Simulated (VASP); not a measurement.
# InPd: molecular dynamics, part 2 of 3

Wanted: temperature and structure of InPd along a short trajectory. The start is a computed cell from the Materials Project.

VASP 6.6.1; PBE; plane waves and PAW (In, Pd).

So far. Step 2 (Relax the host): The run ended after 3 ionic steps, 0.008 eV below its first step, once forces and stress met EDIFFG = -0.02.

## Step 3: Molecular dynamics

System of this step: InPd. Symmetry: Pm-3m, No. 221, cubic system. Conventional cell: a = 3.298 Å, b = 3.298 Å, c = 3.298 Å, α = 90.00°, β = 90.00°, γ = 90.00°. Nearest to In lie 8 Pd at 2.86 Å. Pd has 8 In at 2.86 Å nearest. Farther neighbours are not listed.

Few k-points, a looser threshold and, at fixed cell, a modest cutoff make many steps affordable, at some cost in the accuracy of forces and more in that of pressure. The electronic smearing is set to the highest ionic temperature of the stage, and to no less than 300 K.

The input, INCAR:

```
SYSTEM = InPd
PREC = Normal
ENCUT = 220
EDIFF = 1E-04
NELM = 120
ISMEAR = -1
SIGMA = 0.0517
LREAL = Auto
ALGO = VeryFast
GGA = PE
NBANDS = 128
LASPH = .TRUE.
LWAVE = .FALSE.
LCHARG = .FALSE.
KPAR = 4
IBRION = 0
NSW = 150
POTIM = 2
TEBEG = 600
TEEND = 600
ISYM = 0
ISIF = 2
NELMIN = 4
MAXMIX = 40
NBLOCK = 1
RANDOM_SEED = 122702 0 0
NWRITE = 1
MDALGO = 1
ANDERSEN_PROB = 0
```

The input, POSCAR:

```
InPd
1.0
    0.0000000000      6.5967753576      6.5967753576
    6.5967753576      0.0000000000      6.5967753576
    6.5967753576      6.5967753576      0.0000000000
In Pd
16 16
Direct
    0.0000000000      0.0000000000      0.0000000000
    0.5000000000      0.0000000000      0.0000000000
    0.0000000000      0.5000000000      0.0000000000
    0.0000000000      0.0000000000      0.5000000000
    0.2500000000      0.2500000000      0.2500000000
    0.5000000000      0.5000000000      0.0000000000
    0.5000000000      0.0000000000      0.5000000000
    0.7500000000      0.2500000000      0.2500000000
    0.0000000000      0.5000000000      0.5000000000
    0.2500000000      0.7500000000      0.2500000000
    0.2500000000      0.2500000000      0.7500000000
    0.5000000000      0.5000000000      0.5000000000
    0.7500000000      0.7500000000      0.2500000000
    0.7500000000      0.2500000000      0.7500000000
    0.2500000000      0.7500000000      0.7500000000
    0.7500000000      0.7500000000      0.7500000000
    0.1250000000      0.1250000000      0.1250000000
    0.6250000000      0.1250000000      0.1250000000
    0.1250000000      0.6250000000      0.1250000000
    0.1250000000      0.1250000000      0.6250000000
    0.3750000000      0.3750000000      0.3750000000
    0.6250000000      0.6250000000      0.1250000000
    0.6250000000      0.1250000000      0.6250000000
    0.8750000000      0.3750000000      0.3750000000
    0.1250000000      0.6250000000      0.6250000000
    0.3750000000      0.8750000000      0.3750000000
    0.3750000000      0.3750000000      0.8750000000
    0.6250000000      0.6250000000      0.6250000000
    0.8750000000      0.8750000000      0.3750000000
    0.8750000000      0.3750000000      0.8750000000
    0.3750000000      0.8750000000      0.8750000000
    0.8750000000      0.8750000000      0.8750000000
```

The input, KPOINTS:

```
Automatic mesh
0
Gamma
2 2 2
0 0 0
```

The projector-augmented-wave data sets are In and Pd (PBE family, release 64).

The run is started by

```console
> mpirun -np 4 vasp_std
```

Output:

```text
[banner, memory and clock lines left out]
running    4 mpi-ranks, on    1 nodes
 distrk:  each k-point on    1 cores,    4 groups
 distr:  one band on    1 cores,    1 groups

 POSCAR found type information on POSCAR InPd
 POSCAR found :  2 types and      32 ions
 LDA part: xc-table for (Slater+PW92), standard interpolation
 POSCAR, INCAR and KPOINTS ok, starting setup
 FFT: planning ... GRIDC
 FFT: planning ... GRID_SOFT
 FFT: planning ... GRID
 WAVECAR not read
 prediction of wavefunctions initialized - no I/O
 entering main loop
       N       E                     dE             d eps       ncg     rms          rms(c)
RMM:   1     0.145730546914E+04    0.14573E+04   -0.40272E+04  1024   0.614E+02
RMM:   2     0.316038498646E+03   -0.11413E+04   -0.11287E+04  1024   0.188E+02
RMM:   3     0.211111796629E+02   -0.29493E+03   -0.29420E+03  1024   0.895E+01
RMM:   4    -0.807748348514E+02   -0.10189E+03   -0.82363E+02  1024   0.529E+01
RMM:   5    -0.117960224282E+03   -0.37185E+02   -0.30167E+02  1024   0.279E+01
RMM:   6    -0.133648117341E+03   -0.15688E+02   -0.12259E+02  1024   0.184E+01
RMM:   7    -0.139479697609E+03   -0.58316E+01   -0.51908E+01  1024   0.107E+01
RMM:   8    -0.141994599086E+03   -0.25149E+01   -0.21820E+01  1024   0.714E+00
RMM:   9    -0.143496087420E+03   -0.15015E+01   -0.14356E+01  2311   0.419E+00
RMM:  10    -0.143667418389E+03   -0.17133E+00   -0.17276E+00  2291   0.129E+00
RMM:  11    -0.143687458394E+03   -0.20040E-01   -0.16788E-01  2375   0.481E-01
RMM:  12    -0.143691065959E+03   -0.36076E-02   -0.35349E-02  2216   0.172E-01    0.252E+01
RMM:  13    -0.141218396274E+03    0.24727E+01   -0.59032E+00  3215   0.652E+00    0.124E+01
RMM:  14    -0.140203344748E+03    0.10151E+01   -0.17081E+00  2922   0.229E+00    0.484E+00
RMM:  15    -0.139936035030E+03    0.26731E+00   -0.47296E-01  2481   0.194E+00    0.122E+00
RMM:  16    -0.139929008719E+03    0.70263E-02   -0.39884E-02  2088   0.404E-01    0.291E-01
RMM:  17    -0.139928308523E+03    0.70020E-03   -0.59505E-03  2048   0.199E-01    0.983E-02
RMM:  18    -0.139928341356E+03   -0.32833E-04   -0.10545E-03  1781   0.550E-02    0.890E-02
RMM:  19    -0.139928350570E+03   -0.92141E-05   -0.14086E-04  1191   0.224E-02
      1 T=   600. E= -.13752410E+03 F= -.13992835E+03 E0= -.13982655E+03  EK= 0.24042E+01 SP= 0.00E+00 SK= 0.00E+00
 bond charge predicted
       N       E                     dE             d eps       ncg     rms          rms(c)
RMM:   1    -0.139861370184E+03    0.66971E-01   -0.59770E+00  2048   0.579E+00    0.490E-01
RMM:   2    -0.139912319756E+03   -0.50950E-01   -0.52813E-01  2048   0.229E+00    0.247E-01
RMM:   3    -0.139922851011E+03   -0.10531E-01   -0.10580E-01  2050   0.802E-01    0.305E-01
RMM:   4    -0.139924849746E+03   -0.19987E-02   -0.21081E-02  2100   0.407E-01    0.347E-01
RMM:   5    -0.139925608753E+03   -0.75901E-03   -0.62729E-03  2015   0.189E-01    0.368E-01
RMM:   6    -0.139925959653E+03   -0.35090E-03   -0.16311E-03  1933   0.103E-01    0.368E-01
RMM:   7    -0.139925875414E+03    0.84240E-04   -0.44889E-04  1786   0.515E-02
      2 T=   599. E= -.13752631E+03 F= -.13992588E+03 E0= -.13982411E+03  EK= 0.23996E+01 SP= 0.00E+00 SK= 0.00E+00
[... from here on, the cycles between the ionic steps are left out ...]
      3 T=   596. E= -.13752521E+03 F= -.13991335E+03 E0= -.13981171E+03  EK= 0.23881E+01 SP= 0.00E+00 SK= 0.00E+00
      5 T=   585. E= -.13752604E+03 F= -.13987120E+03 E0= -.13977007E+03  EK= 0.23452E+01 SP= 0.00E+00 SK= 0.00E+00
      7 T=   569. E= -.13752556E+03 F= -.13980508E+03 E0= -.13970480E+03  EK= 0.22795E+01 SP= 0.00E+00 SK= 0.00E+00
      9 T=   547. E= -.13752549E+03 F= -.13971774E+03 E0= -.13961865E+03  EK= 0.21922E+01 SP= 0.00E+00 SK= 0.00E+00
     11 T=   521. E= -.13752541E+03 F= -.13961161E+03 E0= -.13951405E+03  EK= 0.20862E+01 SP= 0.00E+00 SK= 0.00E+00
     13 T=   490. E= -.13752530E+03 F= -.13948988E+03 E0= -.13939417E+03  EK= 0.19646E+01 SP= 0.00E+00 SK= 0.00E+00
     15 T=   457. E= -.13752521E+03 F= -.13935625E+03 E0= -.13926263E+03  EK= 0.18310E+01 SP= 0.00E+00 SK= 0.00E+00
     17 T=   422. E= -.13752512E+03 F= -.13921529E+03 E0= -.13912393E+03  EK= 0.16902E+01 SP= 0.00E+00 SK= 0.00E+00
     19 T=   386. E= -.13752502E+03 F= -.13907212E+03 E0= -.13898303E+03  EK= 0.15471E+01 SP= 0.00E+00 SK= 0.00E+00
     21 T=   351. E= -.13752491E+03 F= -.13893201E+03 E0= -.13884507E+03  EK= 0.14071E+01 SP= 0.00E+00 SK= 0.00E+00
     23 T=   318. E= -.13752481E+03 F= -.13880034E+03 E0= -.13871530E+03  EK= 0.12755E+01 SP= 0.00E+00 SK= 0.00E+00
     25 T=   289. E= -.13752472E+03 F= -.13868182E+03 E0= -.13859840E+03  EK= 0.11571E+01 SP= 0.00E+00 SK= 0.00E+00
     27 T=   264. E= -.13752466E+03 F= -.13858063E+03 E0= -.13849856E+03  EK= 0.10560E+01 SP= 0.00E+00 SK= 0.00E+00
     29 T=   243. E= -.13752463E+03 F= -.13849990E+03 E0= -.13841893E+03  EK= 0.97527E+00 SP= 0.00E+00 SK= 0.00E+00
     31 T=   229. E= -.13752460E+03 F= -.13844122E+03 E0= -.13836119E+03  EK= 0.91663E+00 SP= 0.00E+00 SK= 0.00E+00
     33 T=   220. E= -.13752457E+03 F= -.13840467E+03 E0= -.13832545E+03  EK= 0.88010E+00 SP= 0.00E+00 SK= 0.00E+00
     35 T=   216. E= -.13752459E+03 F= -.13838886E+03 E0= -.13831038E+03  EK= 0.86426E+00 SP= 0.00E+00 SK= 0.00E+00
     37 T=   216. E= -.13752464E+03 F= -.13839094E+03 E0= -.13831316E+03  EK= 0.86630E+00 SP= 0.00E+00 SK= 0.00E+00
     39 T=   220. E= -.13752470E+03 F= -.13840702E+03 E0= -.13832993E+03  EK= 0.88232E+00 SP= 0.00E+00 SK= 0.00E+00
     41 T=   227. E= -.13752475E+03 F= -.13843249E+03 E0= -.13835608E+03  EK= 0.90773E+00 SP= 0.00E+00 SK= 0.00E+00
     43 T=   234. E= -.13752481E+03 F= -.13846242E+03 E0= -.13838671E+03  EK= 0.93761E+00 SP= 0.00E+00 SK= 0.00E+00
     45 T=   241. E= -.13752485E+03 F= -.13849191E+03 E0= -.13841690E+03  EK= 0.96706E+00 SP= 0.00E+00 SK= 0.00E+00
     47 T=   247. E= -.13752488E+03 F= -.13851663E+03 E0= -.13844230E+03  EK= 0.99175E+00 SP= 0.00E+00 SK= 0.00E+00
     49 T=   252. E= -.13752491E+03 F= -.13853314E+03 E0= -.13845948E+03  EK= 0.10082E+01 SP= 0.00E+00 SK= 0.00E+00
     51 T=   253. E= -.13752492E+03 F= -.13853913E+03 E0= -.13846609E+03  EK= 0.10142E+01 SP= 0.00E+00 SK= 0.00E+00
     53 T=   252. E= -.13752491E+03 F= -.13853329E+03 E0= -.13846084E+03  EK= 0.10084E+01 SP= 0.00E+00 SK= 0.00E+00
     55 T=   247. E= -.13752490E+03 F= -.13851584E+03 E0= -.13844391E+03  EK= 0.99093E+00 SP= 0.00E+00 SK= 0.00E+00
     57 T=   240. E= -.13752487E+03 F= -.13848798E+03 E0= -.13841653E+03  EK= 0.96311E+00 SP= 0.00E+00 SK= 0.00E+00
     59 T=   231. E= -.13752485E+03 F= -.13845199E+03 E0= -.13838095E+03  EK= 0.92714E+00 SP= 0.00E+00 SK= 0.00E+00
     61 T=   221. E= -.13752482E+03 F= -.13841091E+03 E0= -.13834024E+03  EK= 0.88609E+00 SP= 0.00E+00 SK= 0.00E+00
     63 T=   211. E= -.13752476E+03 F= -.13836827E+03 E0= -.13829792E+03  EK= 0.84351E+00 SP= 0.00E+00 SK= 0.00E+00
     65 T=   200. E= -.13752472E+03 F= -.13832791E+03 E0= -.13825782E+03  EK= 0.80318E+00 SP= 0.00E+00 SK= 0.00E+00
     67 T=   192. E= -.13752470E+03 F= -.13829335E+03 E0= -.13822351E+03  EK= 0.76865E+00 SP= 0.00E+00 SK= 0.00E+00
     69 T=   185. E= -.13752467E+03 F= -.13826757E+03 E0= -.13819792E+03  EK= 0.74290E+00 SP= 0.00E+00 SK= 0.00E+00
     71 T=   182. E= -.13752467E+03 F= -.13825276E+03 E0= -.13818327E+03  EK= 0.72809E+00 SP= 0.00E+00 SK= 0.00E+00
     73 T=   181. E= -.13752468E+03 F= -.13824995E+03 E0= -.13818059E+03  EK= 0.72527E+00 SP= 0.00E+00 SK= 0.00E+00
     75 T=   183. E= -.13752471E+03 F= -.13825914E+03 E0= -.13818988E+03  EK= 0.73442E+00 SP= 0.00E+00 SK= 0.00E+00
     77 T=   188. E= -.13752476E+03 F= -.13827932E+03 E0= -.13821012E+03  EK= 0.75456E+00 SP= 0.00E+00 SK= 0.00E+00
     79 T=   196. E= -.13752482E+03 F= -.13830862E+03 E0= -.13823946E+03  EK= 0.78381E+00 SP= 0.00E+00 SK= 0.00E+00
     81 T=   205. E= -.13752487E+03 F= -.13834456E+03 E0= -.13827538E+03  EK= 0.81969E+00 SP= 0.00E+00 SK= 0.00E+00
     83 T=   215. E= -.13752493E+03 F= -.13838459E+03 E0= -.13831534E+03  EK= 0.85965E+00 SP= 0.00E+00 SK= 0.00E+00
     85 T=   225. E= -.13752501E+03 F= -.13842603E+03 E0= -.13835667E+03  EK= 0.90102E+00 SP= 0.00E+00 SK= 0.00E+00
     87 T=   235. E= -.13752504E+03 F= -.13846645E+03 E0= -.13839690E+03  EK= 0.94141E+00 SP= 0.00E+00 SK= 0.00E+00
     89 T=   244. E= -.13752510E+03 F= -.13850410E+03 E0= -.13843431E+03  EK= 0.97900E+00 SP= 0.00E+00 SK= 0.00E+00
     91 T=   253. E= -.13752513E+03 F= -.13853747E+03 E0= -.13846734E+03  EK= 0.10123E+01 SP= 0.00E+00 SK= 0.00E+00
     93 T=   260. E= -.13752517E+03 F= -.13856587E+03 E0= -.13849534E+03  EK= 0.10407E+01 SP= 0.00E+00 SK= 0.00E+00
     95 T=   266. E= -.13752519E+03 F= -.13858930E+03 E0= -.13851827E+03  EK= 0.10641E+01 SP= 0.00E+00 SK= 0.00E+00
     97 T=   270. E= -.13752521E+03 F= -.13860822E+03 E0= -.13853661E+03  EK= 0.10830E+01 SP= 0.00E+00 SK= 0.00E+00
     99 T=   274. E= -.13752526E+03 F= -.13862350E+03 E0= -.13855119E+03  EK= 0.10982E+01 SP= 0.00E+00 SK= 0.00E+00
    101 T=   277. E= -.13752530E+03 F= -.13863610E+03 E0= -.13856301E+03  EK= 0.11108E+01 SP= 0.00E+00 SK= 0.00E+00
    103 T=   280. E= -.13752530E+03 F= -.13864726E+03 E0= -.13857329E+03  EK= 0.11220E+01 SP= 0.00E+00 SK= 0.00E+00
    105 T=   283. E= -.13752531E+03 F= -.13865837E+03 E0= -.13858345E+03  EK= 0.11331E+01 SP= 0.00E+00 SK= 0.00E+00
    107 T=   286. E= -.13752532E+03 F= -.13867086E+03 E0= -.13859491E+03  EK= 0.11455E+01 SP= 0.00E+00 SK= 0.00E+00
    109 T=   290. E= -.13752533E+03 F= -.13868573E+03 E0= -.13860872E+03  EK= 0.11604E+01 SP= 0.00E+00 SK= 0.00E+00
    111 T=   294. E= -.13752536E+03 F= -.13870371E+03 E0= -.13862560E+03  EK= 0.11783E+01 SP= 0.00E+00 SK= 0.00E+00
    113 T=   299. E= -.13752538E+03 F= -.13872515E+03 E0= -.13864594E+03  EK= 0.11998E+01 SP= 0.00E+00 SK= 0.00E+00
    115 T=   306. E= -.13752544E+03 F= -.13875005E+03 E0= -.13866977E+03  EK= 0.12246E+01 SP= 0.00E+00 SK= 0.00E+00
    117 T=   313. E= -.13752546E+03 F= -.13877797E+03 E0= -.13869665E+03  EK= 0.12525E+01 SP= 0.00E+00 SK= 0.00E+00
    119 T=   320. E= -.13752553E+03 F= -.13880855E+03 E0= -.13872624E+03  EK= 0.12830E+01 SP= 0.00E+00 SK= 0.00E+00
    121 T=   328. E= -.13752557E+03 F= -.13884085E+03 E0= -.13875761E+03  EK= 0.13153E+01 SP= 0.00E+00 SK= 0.00E+00
    123 T=   337. E= -.13752562E+03 F= -.13887409E+03 E0= -.13879000E+03  EK= 0.13485E+01 SP= 0.00E+00 SK= 0.00E+00
    125 T=   345. E= -.13752567E+03 F= -.13890736E+03 E0= -.13882251E+03  EK= 0.13817E+01 SP= 0.00E+00 SK= 0.00E+00
    127 T=   353. E= -.13752571E+03 F= -.13893947E+03 E0= -.13885396E+03  EK= 0.14138E+01 SP= 0.00E+00 SK= 0.00E+00
    129 T=   360. E= -.13752574E+03 F= -.13896934E+03 E0= -.13888328E+03  EK= 0.14436E+01 SP= 0.00E+00 SK= 0.00E+00
    131 T=   367. E= -.13752579E+03 F= -.13899588E+03 E0= -.13890939E+03  EK= 0.14701E+01 SP= 0.00E+00 SK= 0.00E+00
    133 T=   372. E= -.13752586E+03 F= -.13901825E+03 E0= -.13893146E+03  EK= 0.14924E+01 SP= 0.00E+00 SK= 0.00E+00
    135 T=   377. E= -.13752590E+03 F= -.13903585E+03 E0= -.13894886E+03  EK= 0.15099E+01 SP= 0.00E+00 SK= 0.00E+00
    137 T=   380. E= -.13752593E+03 F= -.13904795E+03 E0= -.13896088E+03  EK= 0.15220E+01 SP= 0.00E+00 SK= 0.00E+00
    139 T=   381. E= -.13752594E+03 F= -.13905384E+03 E0= -.13896679E+03  EK= 0.15279E+01 SP= 0.00E+00 SK= 0.00E+00
    141 T=   381. E= -.13752598E+03 F= -.13905348E+03 E0= -.13896654E+03  EK= 0.15275E+01 SP= 0.00E+00 SK= 0.00E+00
    143 T=   380. E= -.13752602E+03 F= -.13904685E+03 E0= -.13896010E+03  EK= 0.15208E+01 SP= 0.00E+00 SK= 0.00E+00
    145 T=   376. E= -.13752602E+03 F= -.13903410E+03 E0= -.13894759E+03  EK= 0.15081E+01 SP= 0.00E+00 SK= 0.00E+00
    147 T=   372. E= -.13752605E+03 F= -.13901571E+03 E0= -.13892949E+03  EK= 0.14897E+01 SP= 0.00E+00 SK= 0.00E+00
    149 T=   366. E= -.13752607E+03 F= -.13899243E+03 E0= -.13890651E+03  EK= 0.14664E+01 SP= 0.00E+00 SK= 0.00E+00
Information: wavefunction orthogonal band  122  0.8748
Information: wavefunction orthogonal band  124  0.8982
Information: wavefunction orthogonal band  126  0.7529
 bond charge predicted
 prediction of wavefunctions
       N       E                     dE             d eps       ncg     rms          rms(c)
RMM:   1    -0.138979226421E+03    0.13196E-01   -0.55547E-03  2160   0.771E-02    0.245E-03
RMM:   2    -0.138979282273E+03   -0.55852E-04   -0.57877E-04  1525   0.329E-02    0.136E-03
RMM:   3    -0.138979293695E+03   -0.11422E-04   -0.11697E-04  1108   0.144E-02    0.110E-03
RMM:   4    -0.138979296496E+03   -0.28003E-05   -0.27762E-05   785   0.809E-03
    150 T=   363. E= -.13752611E+03 F= -.13897930E+03 E0= -.13889353E+03  EK= 0.14532E+01 SP= 0.00E+00 SK= 0.00E+00
 bond charge predicted
 prediction of wavefunctions
 wavefunctions rotated
```

Run time: 22 min. Hardware: 4 MPI ranks of Intel Xeon 6975P-C (Granite Rapids), shared host; peak memory 1.9 GiB; 84 min of CPU time.

(Part 2 of 3 ends here.)

[Lines on the potential files, build, host, timing and source positions are cut from VASP's logs without a mark.]

[Logs are printed without paths, hosts, clocks, repeated set-up lines and the standing remarks that a program may print on its own settings, such as how far it seeks lower states.]

[Hosts, paths, dates, database ids (printed as entryN), source tags and the programs' standing remarks are cut or masked in the printed files.]

[Runs that stopped without an error message from VASP are left out.]
